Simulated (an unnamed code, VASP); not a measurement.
**Cross-check of C (Diamond) between VASP and the unnamed code**

One calculation is typed for both programs; each brings its own data sets. How far apart do they land? The cell is taken from a series of runs on this material, whose earlier steps may have relaxed, scaled, displaced or heated it; both programs get it as it stands.

Calculated with the unnamed code; plane waves, with VASP 6.6.1 beside it; LDA.

**1. The starting structure**

The structure is cubic, space group Fd-3m (No. 227). The conventional cell has a = 3.531 Å, b = 3.531 Å, c = 3.531 Å, α = 90.00°, β = 90.00°, γ = 90.00°. Nearest to C lie 4 C at 1.53 Å.

**2. The unnamed code: zone-centre phonons, LDA**

The unnamed code runs on its PAW soft_1 files.

Second derivatives magnify differences that forces hide, and they need a tight electronic threshold.

Contents of input.yaml:

```yaml
crystal:
  lattice:
    - [0.0, 1.7657332855, 1.7657332855]
    - [1.7657332855, 0.0, 1.7657332855]
    - [1.7657332855, 1.7657332855, 0.0]
  atoms:
    - { symbol: C, position: [0.5, 0.5, 0.5] }
    - { symbol: C, position: [0.75, 0.75, 0.75] }
total_charge: 0.016516
kpoints:
  mp_grid: { grid: [42, 42, 42] }
hamiltonian:
  xc: lda
  pseudopotentials: { kind: paw, paw: { folder: soft_1 }, xc_functional: pbe }
scf:
  occupations: { method: fermi_dirac, width: 0.03 }
output:
  eigenvalues: true
phonons:
  method: dfpt
```

The run is started by

```sh
$ dft run input.yaml --threads 4 --pin off --max-ram 16384MiB --backend cpu --events-out ev --progress --plain --runs-dir out
```

Numbers of over 12 decimals in the logs are rounded to 6 here.

What it wrote:

```text
zone centre: on kpoints.mp_grid the ground state, and the responses unless they are solved on pairs of k-points, stand on 5214 of the mesh's 74088 k-points, reduced under 8 symmetry operations, with k and −k counted as one. Each operation leaves every solved displacement unchanged or reverses it
Engine: dft, x86_64-unknown-linux-gnu
Pseudopotentials: kind: paw
Pseudopotential: C, paw, valence charge 4, recommended cutoff 420 eV (normal), soft_1/C.paw
Functional definition: SPW92
  exchange = slater_x
  correlation = pw_c
Crystal: 2 atoms, lattice volume = 11.010 Å³
Basis set: ecut = 420 eV, 181 PW (Γ), exchange–correlation on 40×40×40 points (8 copies of the dense FFT grid, shifted against one another)
Bands: 8, of which v1, the nominal top of the filled ones, is band 4 counted from 1 (3 counted from 0)
Symmetry: 48 space group operations
k-points: 5214 of 74088 (irreducible under 8 space group operations, time reversal used)
Non-local potential: C, projectors of the file, l = 0: 2, l = 1: 2, l = 2: 1
PAW form: soft (Blöchl's): semilocal exchange-correlation on the pseudo side does not see the compensation charge
PAW frozen core: C, regenerated for the run's functional, and the local potential with it (the file was generated under x = pbe(κ = 0.804, μ = 0.219515), c = pbe(β = 0.066725))
PAW one-centre angular grid: C, 110 points (default); XC on 64 Gauss nodes
Initial density: superposition of atomic densities (chi_scale 0.1, normalization cell)
Initial wavefunctions: pseudopotential atomic-orbital guess
Functional: x = slater, c = lda
SCF iter   1: F=—  HF=-486.938869 eV  |F-HF|=—  |Δ(HF+E_count)|=         —  Δρ=1.46e-1  dr2=1.68e0  ethr=3.10e-3  ⟨swp⟩=4.8  Hψ=269494  notcnv=0
preconditioner: auto → none  [metal: Δε(μ)=0.007 eV  Ē_g=19.982 eV  σ=0.030 eV  W_gap=0.06  n_scr=0 (ndim 8)  ℏωp=31.6 eV  f_vac=0.000  D(μ)=0.09/eV (n_scr^D=0)]
SCF iter   2: F=—  HF=-486.318215 eV  |F-HF|=—  |Δ(HF+E_count)|=   6.21e-1  Δρ=6.06e-2  dr2=2.73e-1  ethr=3.10e-3  ⟨swp⟩=2.8  Hψ=121641  notcnv=0
SCF iter   3: F=—  HF=-486.212176 eV  |F-HF|=—  |Δ(HF+E_count)|=   1.06e-1  Δρ=3.80e-3  dr2=5.11e-4  ethr=3.10e-3  ⟨swp⟩=2.3  Hψ=82454  notcnv=0
SCF iter   4: F=—  HF=-486.212332 eV  |F-HF|=—  |Δ(HF+E_count)|=   1.56e-4  Δρ=1.48e-4  dr2=8.79e-7  ethr=6.40e-6  ⟨swp⟩=2.8  Hψ=75774  notcnv=0
SCF iter   5: F=—  HF=-486.212333 eV  |F-HF|=—  |Δ(HF+E_count)|=   9.45e-7  Δρ=1.97e-5  dr2=9.90e-9  ethr=1.10e-8  ⟨swp⟩=1.8  Hψ=53329  notcnv=0
SCF iter   6: F=-486.212333 eV  HF=-486.212333 eV  |F-HF|=1.31e-12  |Δ(HF+E_count)|=   5.33e-9  Δρ=3.14e-7  dr2=2.75e-12  ethr=1.00e-12  ⟨swp⟩=5.1  Hψ=193978  notcnv=0
SCF 1 converged in 6 iterations: F = -486.212333 eV  dr2 = 2.75e-12
  greatest PAW one-centre occupation: 0.643 electrons in one spin orbital (limit 2), on the C atom at site 1 (counted from 0), in its partial waves of l = 0
DFPT response loops at Γ: preconditioner auto → Kerker (q_TF=auto, 2.586 Å⁻¹) (partly filled bands, converged f_vac=0.000); β = 1.00, the filter's whole step (`scf.mixing.beta` (0.50) is not read by the response loops under this deck's `scf.mixing.preconditioner`; to damp them name `kerker` or `kerker_dos`, under which they read `scf.mixing.beta`, and type it under 1.00, their step now; both keys bind the ground state too); Broyden in place of MSR1
SCF converged after 6 iterations
Free energy (F): -486.212333 eV
Harris-Foulkes:  -486.212333 eV  (|F-HF|=1.31e-12)
Internal energy: -486.212102 eV  (E = F + TS)
E sigma→0 (E₀):  -486.212217 eV
Entropy (-TS):   -0.000231 eV (-0.115 meV/atom)
Fermi energy:    13.291133 eV
--- Per-component energies (eV) ---
  E_band       = 36.079671
  E_kinetic    = 181.066578
  E_local      = -109.599349  (includes V_loc(G=0)·N_el)
  E_nonlocal   = 47.979455
  E_hartree    = 25.723480
  E_xc         = -94.974460
  E_vxc        = -117.621205  (∫ρ·V_xc dr)
  E_paw        = -185.096595  (= ΣΔE_a)
  E_vpaw       = -17.192802  (= ΣTr[D̂ρ^β])
  E_aug_tail   = 0.000038  (compensation charges beyond the density's cutoff)
  E_ewald      = -351.436914
  E_core_change = 0.125665  (= ΣΔE_core)
  E_smearing   = -0.000231  (= −TS)
  E_closure    = -0.000000  (closes the sum)
  E_deformation_potential = 0.367050  (in the stress; not in F)
  Σ components = -486.212333   (vs F -486.212333, Δ=0.00e0)
--- Band table (eV; the first three rows and the last of 5214) ---
  k-point 0: bands = ["-8.1003", "13.6278", "13.6278", "13.6278", "19.2577", "19.2577", "19.2577", "27.7889"]
  k-point 1: bands = ["-8.0844", "13.5097", "13.5975", "13.5975", "19.2959", "19.2959", "19.3328", "27.7975"]
  k-point 2: bands = ["-8.0365", "13.1793", "13.5107", "13.5107", "19.4074", "19.4074", "19.5419", "27.8246"]
  k-point 5213: bands = ["1.6734", "1.6734", "5.0252", "5.0252", "24.1216", "24.1216", "26.4169", "26.4169"]
--- Phonons (Γ-DFPT): 1 representative perturbation + reference, on 5214 of 74088 k-points (Σ response iterations 3) ---
  k mesh reduced under 8 symmetry operations, with k and −k counted as one. Each operation leaves every solved displacement unchanged or reverses it
  ASR residual: 1.998e-5 → 0.000e0 eV/Å²; symmetrization residual: 1.225e-13 eV/Å²
  ASR residual per site (eV/Å²): 2.00e-5 2.00e-5
  Γ frequencies (cm⁻¹): 0.00 0.00 0.00 1157.03 1157.03 1157.03
  non-analytic LO–TO correction: not included (Born effective charges unavailable; polar crystals: no LO–TO splitting at Γ)
```

The job ended after 33 s (4 threads of Intel Xeon Platinum 8375C at 2.90GHz (Ice Lake), shared host; peak memory 1.8 GiB).

**3. VASP: zone-centre phonons, LDA**

The same cell, functional (in two slightly different forms), mesh and smearing now go to VASP, with its own data sets.

Lines of VASP's logs that name or quote its potential files are left out.

Contents of INCAR:

```
SYSTEM = C
PREC = Accurate
ENCUT = 600
EDIFF = 1E-08
NELM = 120
ISMEAR = -1
SIGMA = 0.03
LREAL = .FALSE.
ALGO = Normal
GGA = PW92
NELECT = 7.983484
NBANDS = 9
LORBIT = 11
LWAVE = .FALSE.
LCHARG = .FALSE.
ISIF = 2
IBRION = 8
LASPH = .TRUE.
GGA_COMPAT = .FALSE.
KPAR = 2
```

Contents of POSCAR:

```
C
1.0
    0.0000000000      1.7657332855      1.7657332855
    1.7657332855      0.0000000000      1.7657332855
    1.7657332855      1.7657332855      0.0000000000
C
2
Direct
    0.5000000000      0.5000000000      0.5000000000
    0.7500000000      0.7500000000      0.7500000000
```

Contents of KPOINTS:

```
Automatic mesh
0
Gamma
42 42 42
0 0 0
```

Potentials, in the order of the species: C (LDA family, release 64).

The run is started by

```sh
$ mpirun -np 2 vasp_std
```

What it wrote:

```text
[banner, memory and clock lines left out]
running    2 mpi-ranks, on    1 nodes
 distrk:  each k-point on    1 cores,    2 groups
 distr:  one band on    1 cores,    1 groups

 POSCAR found type information on POSCAR C
 POSCAR found :  1 types and       2 ions
|                                                                             |
|               ----> ADVICE to this user running VASP <----                  |
|                                                                             |
|     You enforced a specific xc type in the INCAR file but a different       |
|     [... a line on the potential file left out ...]
|     I HOPE YOU KNOW WHAT YOU ARE DOING!                                     |
|                                                                             |

 LDA part: xc-table for (Slater(with rela. corr.)+PW92), standard interpolation
 POSCAR, INCAR and KPOINTS ok, starting setup
 FFT: planning ... GRIDC
 FFT: planning ... GRID_SOFT
 FFT: planning ... GRID
 WAVECAR not read
 entering main loop
       N       E                     dE             d eps       ncg     rms          rms(c)
DAV:   1    -0.417974142761E+00   -0.41797E+00   -0.46177E+03 35812   0.825E+02
DAV:   2    -0.209942055429E+02   -0.20576E+02   -0.19836E+02 50537   0.133E+02
DAV:   3    -0.212857316378E+02   -0.29153E+00   -0.28964E+00 39608   0.145E+01
DAV:   4    -0.212863735583E+02   -0.64192E-03   -0.64188E-03 44718   0.741E-01
DAV:   5    -0.212863741408E+02   -0.58256E-06   -0.58181E-06 39115   0.188E-02BRMIX: very serious problems
 the old and the new charge density differ
 old charge density:     8.00000 new    7.98348
BRMIX: very serious problems
 the old and the new charge density differ
 old charge density:     8.00000 new    7.98348
    0.584E+00
DAV:   6    -0.206629534985E+02    0.62342E+00   -0.40299E-01 35700   0.490E+00    0.340E+00
DAV:   7    -0.204433455055E+02    0.21961E+00   -0.47498E-01 37599   0.533E+00    0.749E-01
DAV:   8    -0.204430104948E+02    0.33501E-03   -0.76106E-03 37325   0.844E-01    0.322E-02
DAV:   9    -0.204429937267E+02    0.16768E-04   -0.45757E-05 38632   0.594E-02    0.228E-02
DAV:  10    -0.204429950897E+02   -0.13630E-05   -0.16955E-06 38760   0.127E-02    0.385E-03
DAV:  11    -0.204429950274E+02    0.62239E-07   -0.63554E-08 41947   0.217E-03    0.401E-04
DAV:  12    -0.204429950133E+02    0.14090E-07   -0.65812E-10 23137   0.291E-04    0.116E-04
DAV:  13    -0.204429950089E+02    0.44681E-08   -0.26060E-11 20315   0.586E-05
   1 F= -.20442995E+02 E0= -.20442879E+02  d E =-.231559E-03
 Linear response reoptimize wavefunctions to high precision
DAV:   1    -0.204429950084E+02    0.47265E-09   -0.11899E-12 21644   0.118E-05
DAV:   2    -0.204429950084E+02    0.18190E-11   -0.24106E-13 19822   0.296E-06
 Linear response DOF=           1
 Linear response progress:
  Degree of freedom:   1/  1
       N       E                     dE             d eps       ncg     rms          rms(c)
RMM:   1    -0.119447517757E+00   -0.11945E+00   -0.16681E-02433822   0.230E+00
RMM:   2    -0.111244853618E+00    0.82027E-02   -0.23932E-03282527   0.447E-01    0.218E-01
RMM:   3    -0.111435128705E+00   -0.19028E-03   -0.34420E-04279237   0.152E-01    0.117E-01
RMM:   4    -0.112463987582E+00   -0.10289E-02   -0.37268E-04278745   0.155E-01    0.144E-02
RMM:   5    -0.112416663865E+00    0.47324E-04   -0.52191E-06299494   0.169E-02    0.111E-03
RMM:   6    -0.112418685002E+00   -0.20211E-05   -0.14700E-07295728   0.128E-03    0.521E-04
RMM:   7    -0.112415965642E+00    0.27194E-05   -0.90899E-09304875   0.488E-04    0.617E-05
RMM:   8    -0.112416406948E+00   -0.44131E-06    0.23488E-09304973   0.217E-04    0.153E-05
RMM:   9    -0.112416200803E+00    0.20614E-06    0.17165E-09324344   0.177E-04    0.179E-06
RMM:  10    -0.112416208718E+00   -0.79146E-08    0.13232E-09303603   0.162E-04    0.388E-07
 first order change of Fermi-energy   0.34974E-04
 force on displaced ion       1 direction 1 : -30.001  -0.000  -0.000
 Linear response finished
```

From OUTCAR (step 3):

```text
NELECT = 7.983484

 ion  position               nearest neighbor table
   1  0.500  0.500  0.500-   2 1.53   2 1.53   2 1.53   2 1.53
   2  0.750  0.750  0.750-   1 1.53   1 1.53   1 1.53   1 1.53

  LATTYP: Found a face centered cubic cell.
 ALAT       =     3.5314665710

 Subroutine GETGRP returns: Found 48 space group operations
 (whereof 24 operations were pure point group operations)

The static configuration has the point symmetry T_d .
 The point group associated with its full space group is O_h .

 Found   1903 irreducible k-points:

   k-points           NKPTS =   1903   k-points in BZ     NKDIM =   1903   number of bands    NBANDS=      9

   dimension x,y,z NGX =    20 NGY =   20 NGZ =   20
   dimension x,y,z NGXF=    40 NGYF=   40 NGZF=   40

   ENCUT  =  600.0 eV  44.10 Ry    6.64 a.u.   4.99  4.99  4.99*2*pi/ulx,y,z

 k-points in reciprocal lattice and weights: Automatic mesh
   0.00000000  0.00000000  0.00000000       0.000
   0.02380952  0.00000000  0.00000000       0.000
   0.04761905  0.00000000  0.00000000       0.000
   0.07142857  0.00000000  0.00000000       0.000
   0.09523810  0.00000000  0.00000000       0.000
   0.11904762  0.00000000  0.00000000       0.000
   0.14285714  0.00000000  0.00000000       0.000
   0.16666667  0.00000000  0.00000000       0.000
   0.19047619  0.00000000  0.00000000       0.000
[...]
-0.26190476  0.47619048  0.23809524       0.000
  -0.26190476  0.50000000  0.23809524       0.000

 average (electrostatic) potential at core
       1 -49.1096       2 -49.1096

  Total       -0.2325230     -0.2325230     -0.2325230      0.0000000      0.0000000      0.0000000
  in kB      -33.8353937    -33.8353937    -33.8353937      0.0000000      0.0000000      0.0000000
  external PRESSURE =     -33.8353937 kB  Pullay stress =       0.0000000 kB

  energy-cutoff  :      600.00
  volume of cell :       11.01
      direct lattice vectors                 reciprocal lattice vectors
     0.000000000  1.765733286  1.765733286    -0.283168474  0.283168474  0.283168474
     1.765733286  0.000000000  1.765733286     0.283168474 -0.283168474  0.283168474
     1.765733286  1.765733286  0.000000000     0.283168474  0.283168474 -0.283168474

 POSITION                                       TOTAL-FORCE (eV/Angst)
 -----------------------------------------------------------------------------------
      1.76573      1.76573      1.76573         0.000000      0.000000      0.000000
      2.64860      2.64860      2.64860        -0.000000     -0.000000     -0.000000
 -----------------------------------------------------------------------------------
    total drift:                                0.000000     -0.000000      0.000000

 Eigenvectors and eigenvalues of the dynamical matrix
 ----------------------------------------------------

   1 f  =   34.941883 THz   219.546328 2PiTHz 1165.535768 cm-1   144.507953 meV
             X         Y         Z           dx          dy          dz
      1.765733  1.765733  1.765733     0.000000   -0.707107    0.000000
      2.648600  2.648600  2.648600     0.000000    0.707107    0.000000

   2 f  =   34.941883 THz   219.546328 2PiTHz 1165.535768 cm-1   144.507953 meV
             X         Y         Z           dx          dy          dz
      1.765733  1.765733  1.765733    -0.707107    0.000000    0.000000
      2.648600  2.648600  2.648600     0.707107    0.000000    0.000000

   3 f  =   34.941883 THz   219.546328 2PiTHz 1165.535768 cm-1   144.507953 meV
             X         Y         Z           dx          dy          dz
      1.765733  1.765733  1.765733     0.000000    0.000000   -0.707107
      2.648600  2.648600  2.648600     0.000000    0.000000    0.707107

   4 f  =    0.000000 THz     0.000000 2PiTHz    0.000000 cm-1     0.000000 meV
             X         Y         Z           dx          dy          dz
      1.765733  1.765733  1.765733     0.707107    0.000000    0.000000
      2.648600  2.648600  2.648600     0.707107    0.000000    0.000000

   5 f  =    0.000000 THz     0.000000 2PiTHz    0.000000 cm-1     0.000000 meV
             X         Y         Z           dx          dy          dz
      1.765733  1.765733  1.765733     0.000000    0.707107    0.000000
      2.648600  2.648600  2.648600     0.000000    0.707107    0.000000

   6 f  =    0.000000 THz     0.000000 2PiTHz    0.000000 cm-1     0.000000 meV
             X         Y         Z           dx          dy          dz
      1.765733  1.765733  1.765733     0.000000    0.000000    0.707107
      2.648600  2.648600  2.648600     0.000000    0.000000    0.707107

 ELASTIC MODULI CONTR FROM IONIC RELAXATION (kBar)
 Direction    XX          YY          ZZ          XY          YZ          ZX
 --------------------------------------------------------------------------------
 XX          -0.0000     -0.0000     -0.0000     -0.0000     -0.0000      0.0000
 YY          -0.0000     -0.0000     -0.0000     -0.0000     -0.0000      0.0000
 ZZ          -0.0000     -0.0000     -0.0000      0.0000     -0.0000      0.0000
 XY          -0.0000     -0.0000      0.0000    -93.0841      0.0000      0.0000
 YZ          -0.0000     -0.0000     -0.0000      0.0000    -93.0841      0.0000
 ZX           0.0000      0.0000      0.0000      0.0000      0.0000    -93.0841
 --------------------------------------------------------------------------------
```

The cell is charged against a uniform background. Energies printed during the response cycles are not total energies of the cell.

**4. Side by side**

Known differences besides the potentials themselves: the cutoff is 420 eV in the unnamed code and 600 eV in VASP; VASP's log shows a relativistic correction to its local exchange, the unnamed code's none. Total energies have different zeros and are not compared.

The two programs side by side:

| quantity | unnamed code | VASP | difference |
| --- | --- | --- | --- |
| optical mode 1 to 3 (cm⁻¹) | 1157.0 | 1165.5 | -0.73 % |

Modes are paired by rising frequency, not by their patterns, so a pair may set unlike modes beside each other; they are those without the splitting of longitudinal modes. The cell carries a charge of +0.016516 e against a uniform background, so its pressure also hangs on how the neutralising background is counted, and in a defect's cell a gap may be the spacing between its levels.

**5. Results**

| Quantity | Value |
| --- | --- |
| r.m.s. difference of the optical zone-centre modes, each program's sorted by frequency (zone-centre phonons, LDA) | 8.5 cm⁻¹ |
| difference in optical mode 1 to 3 (zone-centre phonons, LDA) | -0.7 % |

The r.m.s. difference of the optical zone-centre modes, each program's sorted by frequency is 8.5 cm⁻¹ (zone-centre phonons, LDA). Among the rows given in per cent, the largest difference of the zone-centre phonons, LDA pair is in optical mode 1 to 3, -0.7 %. Such differences can come from data sets, numerical settings and the points named under the comparisons, not from the functional's error against experiment.

[Lines on the potential files, build, host, timing and source positions are cut from VASP's logs without a mark.]

[Logs are printed without paths, hosts, clocks, repeated set-up lines and the standing remarks that a program may print on its own settings, such as how far it seeks lower states.]

[Hosts, paths, dates, database ids (printed as entryN), source tags and the programs' standing remarks are cut or masked in the printed files.]

[VASP runs that did not converge can be left out without a line of their own.]
